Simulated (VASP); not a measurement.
# LuNiC2: the relaxed cell at several levels, part 3 of 8

How close do the usual functionals, with and without dispersion, come to the cell of LuNiC2? The start is a computed cell from the Materials Project.

VASP 6.6.1, plane waves and PAW; the level of theory is named at each step.

Still holding for the runs below: The data set Lu_3 holds the 4f electrons frozen in the core, so no f bands or f moments appear. A U on the itinerant d states of such a compound is hard to justify; it moves the bands at the Fermi level.

So far. Step 2 (Magnetic order: ferromagnetic): The moments fall under 0.1 μB, and the mesh shows no gap. Step 3 (Magnetic order: antiferromagnetic, q = (0, 0, 1/2)): The energy lies -0.0 meV an atom from the first pattern, a difference of sampling, since both runs hold the same state. The moments fall under 0.1 μB, and the mesh shows no gap.

## Step 4: Magnetic order: antiferromagnetic, q = (1/2, 1/2, 1/2)

Level of this step: LDA, DFT+U (Ni d 4 eV), spin-polarised from an antiferromagnetic start, 4f electrons in the core; plane waves and PAW (Lu_3, Ni, C) (VASP).

Next, a pattern with opposite moments, which needs a doubled cell; q is given in the reciprocal vectors of the primitive cell.

INCAR reads:

```
SYSTEM = LuNiC2
PREC = Accurate
ENCUT = 520
EDIFF = 1E-06
NELM = 100
ISMEAR = -1
SIGMA = 0.05
LREAL = .FALSE.
ALGO = Normal
GGA = CA
NBANDS = 39
ISPIN = 2
MAGMOM = 0 0 1 -1 0 0 0 0
LDAU = .TRUE.
LDAUTYPE = 2
LDAUL = -1 2 -1
LDAUU = 0 4 0
LDAUJ = 0 0 0
LDAUPRINT = 1
LASPH = .TRUE.
LMAXMIX = 4
LORBIT = 11
LWAVE = .FALSE.
LCHARG = .FALSE.
KPAR = 8
ISIF = 2
```

POSCAR reads:

```
LuNiC2
1.0
    6.8954063800      0.0000000000      0.0000000000
    3.4477031900      2.2283648400      2.9569991500
    3.4477031900     -2.2283648400      2.9569991500
Lu Ni C
2 2 4
Direct
    0.0017671300      0.9982328700      0.9982328700
    0.5017671300      0.9982328700      0.9982328700
    0.8610947700      0.3889052300      0.3889052300
    0.3610947700      0.3889052300      0.3889052300
    0.5510685450      0.8530720600      0.5447908500
    0.0510685450      0.8530720600      0.5447908500
    0.5510685450      0.5447908500      0.8530720600
    0.0510685450      0.5447908500      0.8530720600
```

KPOINTS reads:

```
Automatic mesh
0
Gamma
6 6 6
0 0 0
```

The projector-augmented-wave data sets are Lu_3, Ni and C (PBE family, release 64).

Started as:

```sh
> mpirun -np 8 vasp_std
```

Log:

```text
[banner, memory and clock lines left out]
running    8 mpi-ranks, on    1 nodes
 distrk:  each k-point on    1 cores,    8 groups
 distr:  one band on    1 cores,    1 groups

 POSCAR found type information on POSCAR LuNiC
 POSCAR found :  3 types and       8 ions
 [... a notice as in an earlier step ...]

 [... a notice as in an earlier step ...]

 LDA part: xc-table for (Slater(with rela. corr.)+CA(PZ))
 , standard interpolation
 POSCAR, INCAR and KPOINTS ok, starting setup
 FFT: planning ... GRIDC
 FFT: planning ... GRID_SOFT
 FFT: planning ... GRID
 WAVECAR not read
 entering main loop
       N       E                     dE             d eps       ncg     rms          rms(c)
DAV:   1     0.362787250721E+03    0.36279E+03   -0.23361E+04 12608   0.168E+03
DAV:   2    -0.281914861535E+02   -0.39098E+03   -0.37057E+03 13424   0.675E+02
DAV:   3    -0.694954005182E+02   -0.41304E+02   -0.40199E+02 14179   0.180E+02
DAV:   4    -0.710451851944E+02   -0.15498E+01   -0.15361E+01 12958   0.241E+01
DAV:   5    -0.710837702283E+02   -0.38585E-01   -0.38428E-01 11870   0.480E+00    0.466E+01
DAV:   6    -0.788494988209E+02   -0.77657E+01   -0.11651E+02 12968   0.164E+02    0.474E+01
DAV:   7    -0.624132757442E+02    0.16436E+02   -0.49526E+01 11456   0.115E+02    0.189E+01
DAV:   8    -0.631043638167E+02   -0.69109E+00   -0.11476E+01 13808   0.354E+01    0.158E+01
DAV:   9    -0.628318303544E+02    0.27253E+00   -0.32041E+00 10766   0.279E+01    0.506E+00
DAV:  10    -0.627948165458E+02    0.37014E-01   -0.49348E-01 13562   0.981E+00    0.255E+00
DAV:  11    -0.627800082603E+02    0.14808E-01   -0.52045E-02 11190   0.274E+00    0.151E+00
DAV:  12    -0.627781081115E+02    0.19001E-02   -0.15083E-02 13088   0.101E+00    0.838E-01
DAV:  13    -0.627765966512E+02    0.15115E-02   -0.26093E-03 12714   0.699E-01    0.293E-01
DAV:  14    -0.627764384874E+02    0.15816E-03   -0.73909E-04 12712   0.288E-01    0.159E-01
DAV:  15    -0.627764164686E+02    0.22019E-04   -0.17797E-04 12548   0.117E-01    0.854E-02
DAV:  16    -0.627764043718E+02    0.12097E-04   -0.35235E-05 13266   0.781E-02    0.195E-02
DAV:  17    -0.627764052103E+02   -0.83850E-06   -0.59129E-06  8972   0.290E-02
   1 F= -.62776405E+02 E0= -.62769853E+02  d E =-.131035E-01  mag=     0.0000
```

Elapsed: 69 s, on 8 MPI ranks of AMD EPYC 9R45, shared host; peak memory 3.4 GiB.

From OUTCAR (step 4):

```text
  LATTYP: Found a body centered orthorhombic cell.
 ALAT       =     4.4567296800
 B/A-ratio  =     1.3269816041
 C/A-ratio  =     1.5471897277

The static configuration has the point symmetry C_2v.

 Found     46 irreducible k-points:

   k-points           NKPTS =     46   k-points in BZ     NKDIM =     46   number of bands    NBANDS=     39

   dimension x,y,z NGX =    54 NGY =   40 NGZ =   40
   dimension x,y,z NGXF=   108 NGYF=   80 NGZF=   80

   ENCUT  =  520.0 eV  38.22 Ry    6.18 a.u.  12.82  9.41  9.41*2*pi/ulx,y,z

   NELECT =      54.0000    total number of electrons

atom =   3  type =  2  l = 2

 onsite density matrix

spin component  1

  0.8801  0.0000 -0.0000 -0.0000 -0.0000
  0.0000  0.7642 -0.0000  0.0000  0.0000
 -0.0000 -0.0000  0.8946 -0.0000  0.0133
 -0.0000  0.0000 -0.0000  0.9313  0.0000
 -0.0000  0.0000  0.0133  0.0000  0.8911

spin component  2

  0.8802  0.0000 -0.0000 -0.0000 -0.0000
  0.0000  0.7643 -0.0000  0.0000  0.0000
 -0.0000 -0.0000  0.8947 -0.0000  0.0133
 -0.0000  0.0000 -0.0000  0.9314  0.0000
 -0.0000  0.0000  0.0133  0.0000  0.8911

 occupancies and eigenvectors

  o =  0.7642  v =  0.0000  1.0000  0.0000 -0.0000  0.0000  0.0000  0.0000  0.0000  0.0000  0.0000      0.0000  0.0000  0.0000  0.0000  0.0000  0.0000  0.0000  0.0000  0.0000  0.0000
  o =  0.7643  v =  0.0000  0.0000  0.0000  0.0000  0.0000  0.0000  1.0000 -0.0000  0.0000  0.0000      0.0000  0.0000  0.0000  0.0000  0.0000  0.0000  0.0000  0.0000  0.0000  0.0000
  o =  0.8794  v =  0.0000  0.0000  0.6593  0.0000 -0.7519  0.0000  0.0000  0.0000  0.0000  0.0000      0.0000  0.0000  0.0000  0.0000  0.0000  0.0000  0.0000  0.0000  0.0000  0.0000
  o =  0.8795  v =  0.0000  0.0000  0.0000  0.0000  0.0000  0.0000  0.0000  0.6589  0.0000 -0.7523      0.0000  0.0000  0.0000  0.0000  0.0000  0.0000  0.0000  0.0000  0.0000  0.0000
  o =  0.8801  v =  1.0000  0.0000  0.0000  0.0000  0.0000  0.0000  0.0000  0.0000  0.0000  0.0000      0.0000  0.0000  0.0000  0.0000  0.0000  0.0000  0.0000  0.0000  0.0000  0.0000
  o =  0.8802  v =  0.0000  0.0000  0.0000  0.0000  0.0000  1.0000  0.0000  0.0000  0.0000  0.0000      0.0000  0.0000  0.0000  0.0000  0.0000  0.0000  0.0000  0.0000  0.0000  0.0000
  o =  0.9063  v =  0.0000 -0.0000  0.7519  0.0000  0.6593  0.0000  0.0000  0.0000  0.0000  0.0000      0.0000  0.0000  0.0000  0.0000  0.0000  0.0000  0.0000  0.0000  0.0000  0.0000
  o =  0.9064  v =  0.0000  0.0000  0.0000  0.0000  0.0000  0.0000 -0.0000  0.7523 -0.0000  0.6589      0.0000  0.0000  0.0000  0.0000  0.0000  0.0000  0.0000  0.0000  0.0000  0.0000
  o =  0.9313  v =  0.0000 -0.0000  0.0000 -1.0000  0.0000  0.0000  0.0000  0.0000  0.0000  0.0000      0.0000  0.0000  0.0000  0.0000  0.0000  0.0000  0.0000  0.0000  0.0000  0.0000
  o =  0.9314  v =  0.0000  0.0000  0.0000  0.0000  0.0000  0.0000  0.0000 -0.0000 -1.0000 -0.0000      0.0000  0.0000  0.0000  0.0000  0.0000  0.0000  0.0000  0.0000  0.0000  0.0000

atom =   4  type =  2  l = 2

 onsite density matrix

spin component  1

  0.8802  0.0000 -0.0000  0.0000 -0.0000
  0.0000  0.7643  0.0000  0.0000  0.0000
 -0.0000  0.0000  0.8947 -0.0000  0.0133
  0.0000  0.0000 -0.0000  0.9314  0.0000
 -0.0000  0.0000  0.0133  0.0000  0.8911

spin component  2

  0.8801  0.0000 -0.0000  0.0000 -0.0000
  0.0000  0.7642  0.0000  0.0000  0.0000
 -0.0000  0.0000  0.8946 -0.0000  0.0133
  0.0000  0.0000 -0.0000  0.9313  0.0000
 -0.0000  0.0000  0.0133  0.0000  0.8911

 occupancies and eigenvectors

  o =  0.7642  v =  0.0000  0.0000  0.0000  0.0000  0.0000  0.0000  1.0000  0.0000  0.0000  0.0000      0.0000  0.0000  0.0000  0.0000  0.0000  0.0000  0.0000  0.0000  0.0000  0.0000
  o =  0.7643  v =  0.0000  1.0000  0.0000  0.0000 -0.0000  0.0000  0.0000  0.0000  0.0000  0.0000      0.0000  0.0000  0.0000  0.0000  0.0000  0.0000  0.0000  0.0000  0.0000  0.0000
  o =  0.8794  v =  0.0000  0.0000  0.0000  0.0000  0.0000  0.0000 -0.0000 -0.6593 -0.0000  0.7519      0.0000  0.0000  0.0000  0.0000  0.0000  0.0000  0.0000  0.0000  0.0000  0.0000
  o =  0.8795  v =  0.0000  0.0000 -0.6589  0.0000  0.7523  0.0000  0.0000  0.0000  0.0000  0.0000      0.0000  0.0000  0.0000  0.0000  0.0000  0.0000  0.0000  0.0000  0.0000  0.0000
  o =  0.8801  v =  0.0000  0.0000  0.0000  0.0000  0.0000  1.0000  0.0000  0.0000  0.0000  0.0000      0.0000  0.0000  0.0000  0.0000  0.0000  0.0000  0.0000  0.0000  0.0000  0.0000
  o =  0.8802  v =  1.0000  0.0000  0.0000  0.0000  0.0000  0.0000  0.0000  0.0000  0.0000  0.0000      0.0000  0.0000  0.0000  0.0000  0.0000  0.0000  0.0000  0.0000  0.0000  0.0000
  o =  0.9063  v =  0.0000  0.0000  0.0000  0.0000  0.0000  0.0000 -0.0000  0.7519  0.0000  0.6593      0.0000  0.0000  0.0000  0.0000  0.0000  0.0000  0.0000  0.0000  0.0000  0.0000
  o =  0.9064  v =  0.0000 -0.0000  0.7523  0.0000  0.6589  0.0000  0.0000  0.0000  0.0000  0.0000      0.0000  0.0000  0.0000  0.0000  0.0000  0.0000  0.0000  0.0000  0.0000  0.0000
  o =  0.9313  v =  0.0000  0.0000  0.0000  0.0000  0.0000  0.0000  0.0000  0.0000 -1.0000  0.0000      0.0000  0.0000  0.0000  0.0000  0.0000  0.0000  0.0000  0.0000  0.0000  0.0000
  o =  0.9314  v =  0.0000  0.0000  0.0000 -1.0000  0.0000  0.0000  0.0000  0.0000  0.0000  0.0000      0.0000  0.0000  0.0000  0.0000  0.0000  0.0000  0.0000  0.0000  0.0000  0.0000

 E-fermi :   6.4813

 spin component 1
 k-point     1 :       0.0000    0.0000    0.0000
  band No.  band energies     occupation
    ...
     23       4.3262      1.00000
     24       4.3489      1.00000
     25       4.3626      1.00000
     26       4.8797      1.00000
     27       5.8023      1.00000
     28       6.8909      0.00028
     29       6.9211      0.00015
     30       8.1589      0.00000
     31       8.6613      0.00000
     32      10.4341      0.00000
    ...

 k-point     2 :       0.1667    0.0000    0.0000
  band No.  band energies     occupation
    ...
     23       4.0577      1.00000
     24       4.1290      1.00000
     25       4.4081      1.00000
     26       4.7550      1.00000
     27       6.1396      0.99893
     28       6.8857      0.00031
     29       7.0753      0.00001
     30       7.8772      0.00000
     31       8.4780      0.00000
     32       9.9856      0.00000
    ...

 k-point     3 :       0.3333    0.0000    0.0000
  band No.  band energies     occupation
    ...
     22       3.6106      1.00000
     23       3.6673      1.00000
     24       3.7713      1.00000
     25       4.3166      1.00000
     26       4.3320      1.00000
     27       6.7692      0.00315
     28       7.0994      0.00000
     29       7.3006      0.00000
     30       7.6453      0.00000
     31       8.6117      0.00000
    ...

 k-point     4 :       0.5000    0.0000    0.0000
  band No.  band energies     occupation
    ...
     22       3.1702      1.00000
     23       3.6990      1.00000
     24       3.6992      1.00000
     25       4.1758      1.00000
     26       4.1760      1.00000
     27       6.8597      0.00052
     28       6.8598      0.00052
     29       8.0529      0.00000
     30       8.0530      0.00000
     31       9.0858      0.00000
    ...

  Total       -5.0547197     -6.5078669     -7.2226844      0.0000000      0.0000000      0.0000000
  in kB      -89.1210513   -114.7418593   -127.3449901      0.0000000      0.0000000      0.0000000
  external PRESSURE =    -110.4026336 kB  Pullay stress =       0.0000000 kB

  energy-cutoff  :      520.00
  volume of cell :       90.87
      direct lattice vectors                 reciprocal lattice vectors
     6.895406380  0.000000000  0.000000000     0.145024085  0.000000000 -0.169090343
     3.447703190  2.228364840  2.956999150     0.000000000  0.224379774  0.169090343
     3.447703190 -2.228364840  2.956999150     0.000000000 -0.224379774  0.169090343

 POSITION                                       TOTAL-FORCE (eV/Angst)
 -----------------------------------------------------------------------------------
      6.89541      0.00000      5.90355        -0.000000     -0.000000      0.024088
     10.34311      0.00000      5.90355        -0.000000     -0.000000      0.024088
      8.61926      0.00000      2.29998        -0.000000     -0.000000      0.110023
      5.17155      0.00000      2.29998        -0.000000     -0.000000      0.110023
      8.61926      0.68696      4.13348         0.000000     -0.080536     -0.067055
      5.17155      0.68696      4.13348         0.000000     -0.080536     -0.067055
      8.61926     -0.68696      4.13348         0.000000      0.080536     -0.067055
      5.17155     -0.68696      4.13348         0.000000      0.080536     -0.067055
 -----------------------------------------------------------------------------------
    total drift:                               -0.000110      0.000000     -0.000810

  FREE ENERGIE OF THE ION-ELECTRON SYSTEM (eV)
  ---------------------------------------------------
  free  energy   TOTEN  =       -62.7764052103 eV

  energy  without entropy=      -62.7633016759  energy(sigma->0) =      -62.76985344

 total charge
# of ion       s       p       d       tot
------------------------------------------
    1        0.355   6.685   1.142   8.182
    2        0.355   6.685   1.142   8.182
    3        0.532   0.748   8.682   9.962
    4        0.532   0.748   8.682   9.962
    5        0.850   1.602   0.000   2.452
    6        0.850   1.602   0.000   2.452
    7        0.850   1.602   0.000   2.452
    8        0.850   1.602   0.000   2.452
--------------------------------------------------
tot          5.175  21.275  19.649  46.099

 magnetization (x)
# of ion       s       p       d       tot
------------------------------------------
    1        0.000   0.000   0.000   0.000
    2        0.000   0.000   0.000   0.000
    3       -0.000  -0.000  -0.000  -0.000
    4        0.000   0.000   0.000   0.000
    5        0.000   0.000   0.000   0.000
    6       -0.000  -0.000   0.000  -0.000
    7        0.000   0.000   0.000   0.000
    8       -0.000  -0.000   0.000  -0.000
--------------------------------------------------
tot          0.000   0.000   0.000   0.000

[... 1 part as in an earlier step ...]

[... 6 further parts left out ...]
```

At this level the cell is under a tension of 11.0 GPa, so at these settings it is away from equilibrium.

This step gave:

```
SCF cycles              : 17
irreducible k-points    : 46
symmetry operations     : 4
free energy (TOTEN)     : -62.7764 eV
energy at zero smearing : -62.7699 eV
Fermi energy            : 6.481 eV
pressure                : -11.04 GPa
```

Force by atom:

| atom | x (eV/Å) | y (eV/Å) | z (eV/Å) | size |
| --- | --- | --- | --- | --- |
| Lu1 | 0.000 | 0.000 | 0.024 | 0.024 |
| Lu2 | 0.000 | 0.000 | 0.024 | 0.024 |
| Ni3 | 0.000 | 0.000 | 0.110 | 0.110 |
| Ni4 | 0.000 | 0.000 | 0.110 | 0.110 |
| C5 | 0.000 | -0.081 | -0.067 | 0.105 |
| C6 | 0.000 | -0.081 | -0.067 | 0.105 |
| C7 | 0.000 | 0.081 | -0.067 | 0.105 |
| C8 | 0.000 | 0.081 | -0.067 | 0.105 |

The energy lies +0.4 meV an atom from the first pattern, a difference of sampling, since both runs hold the same state. The moments fall under 0.1 μB, and the mesh shows no gap.

(Continued in part 4 of 8.)

[Lines on the potential files, build, host, timing and source positions are cut from VASP's logs without a mark.]

[Logs are printed without paths, hosts, clocks, repeated set-up lines and the standing remarks that a program may print on its own settings, such as how far it seeks lower states.]

[Hosts, paths, dates, database ids (printed as entryN), source tags and the programs' standing remarks are cut or masked in the printed files.]

[A measured line is paired with the nearest computed mode of its activity, which favours agreement.]

[In band tables of VASP the shares of atoms and orbitals are scaled to a sum of 1 inside the atoms' spheres.]
